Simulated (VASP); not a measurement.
# H4C in VASP 6.6.1, single-point calculation

INCAR

```
NSW = 0
ISPIN = 2
NBANDS = 12
ENCUT = 520
ISMEAR = -1
GGA = PE
ISIF = 2
LASPH = .TRUE.
LREAL = .FALSE.
MAGMOM = -1 1 1 1 1
NELM = 50
LWAVE = .FALSE.
LCHARG = .FALSE.
IBRION = -1
PREC = Accurate
SIGMA = 0.02
EDIFF = 1E-7
```

KPOINTS

```
KPOINTS created by Atomic Simulation Environment
0
Gamma
8 8 8
0 0 0
```

POSCAR

```
H  C
 1.0000000000000000
    -2.2526877391000002    2.3013457942000000    2.2526877391000002
     2.2526877391000002   -2.3013457942000000    2.2526877391000002
     2.2526877391000002    2.3013457942000000   -2.2526877391000002
 H   C
   4   1
Cartesian
  1.6239356645632876  1.6726513384167323 -1.6239356645632876
 -1.6239356645632876  1.6726513384167325  1.6239356645632876
  1.6239356645632876 -1.6726513384167325  1.6239356645632876
  0.6287520745367127  0.6286944557832674  0.6287520745367127
  0.0000000000000000  0.0000000000000000  0.0000000000000000
```

The recommended PBE PAW datasets give the neutral cell 8 valence electrons.

Command

```
mpirun -np 1 vasp_std
```

**Question.** Predict the outcome of this run.

**Answer.** It converged. Results: pressure 1.7 GPa; largest force 0.21 eV/Å; magnetic moment of the cell 0.00 μB.

OSZICAR

```
N       E                     dE             d eps       ncg     rms          rms(c)
DAV:   1     0.764752725647E+01    0.76475E+01   -0.31760E+03  7208   0.514E+02
DAV:   2    -0.190961106945E+02   -0.26744E+02   -0.25616E+02  8848   0.995E+01
DAV:   3    -0.206848085483E+02   -0.15887E+01   -0.15852E+01  9056   0.230E+01
DAV:   4    -0.206989268618E+02   -0.14118E-01   -0.14117E-01  8384   0.265E+00
DAV:   5    -0.206990336466E+02   -0.10678E-03   -0.10678E-03  9512   0.218E-01    0.135E+01
DAV:   6    -0.241150099246E+02   -0.34160E+01   -0.24533E+01  8088   0.252E+01    0.619E+00
DAV:   7    -0.241365405233E+02   -0.21531E-01   -0.11836E+00  8296   0.711E+00    0.339E+00
DAV:   8    -0.240219329422E+02    0.11461E+00   -0.16446E-01  8260   0.283E+00    0.197E+00
DAV:   9    -0.240321273846E+02   -0.10194E-01   -0.48701E-02  7812   0.159E+00    0.447E-01
DAV:  10    -0.240340303690E+02   -0.19030E-02   -0.20459E-03  9116   0.316E-01    0.170E-01
DAV:  11    -0.240353121382E+02   -0.12818E-02   -0.68682E-04  7560   0.192E-01    0.762E-02
DAV:  12    -0.240355864352E+02   -0.27430E-03   -0.23273E-04  7884   0.122E-01    0.238E-02
DAV:  13    -0.240355946481E+02   -0.82129E-05   -0.12913E-05  8888   0.267E-02    0.636E-03
DAV:  14    -0.240355972651E+02   -0.26170E-05   -0.28305E-06  8260   0.116E-02    0.316E-03
DAV:  15    -0.240355983986E+02   -0.11334E-05   -0.84623E-07  7972   0.749E-03    0.159E-03
DAV:  16    -0.240355984622E+02   -0.63593E-07   -0.10441E-07  8920   0.224E-03
   1 F= -.24035598E+02 E0= -.24035598E+02  d E =-.138963E-11  mag=     0.0000
```

On sound settings PBE gives a gap of 7.91 eV on its mesh and a pressure of 1.7 GPa for the intended cell.

Run time: the VASP run behind this (5 atoms in its input) needed 2 min on one MPI rank of Intel Xeon Platinum 8488C. The host was shared with other jobs.
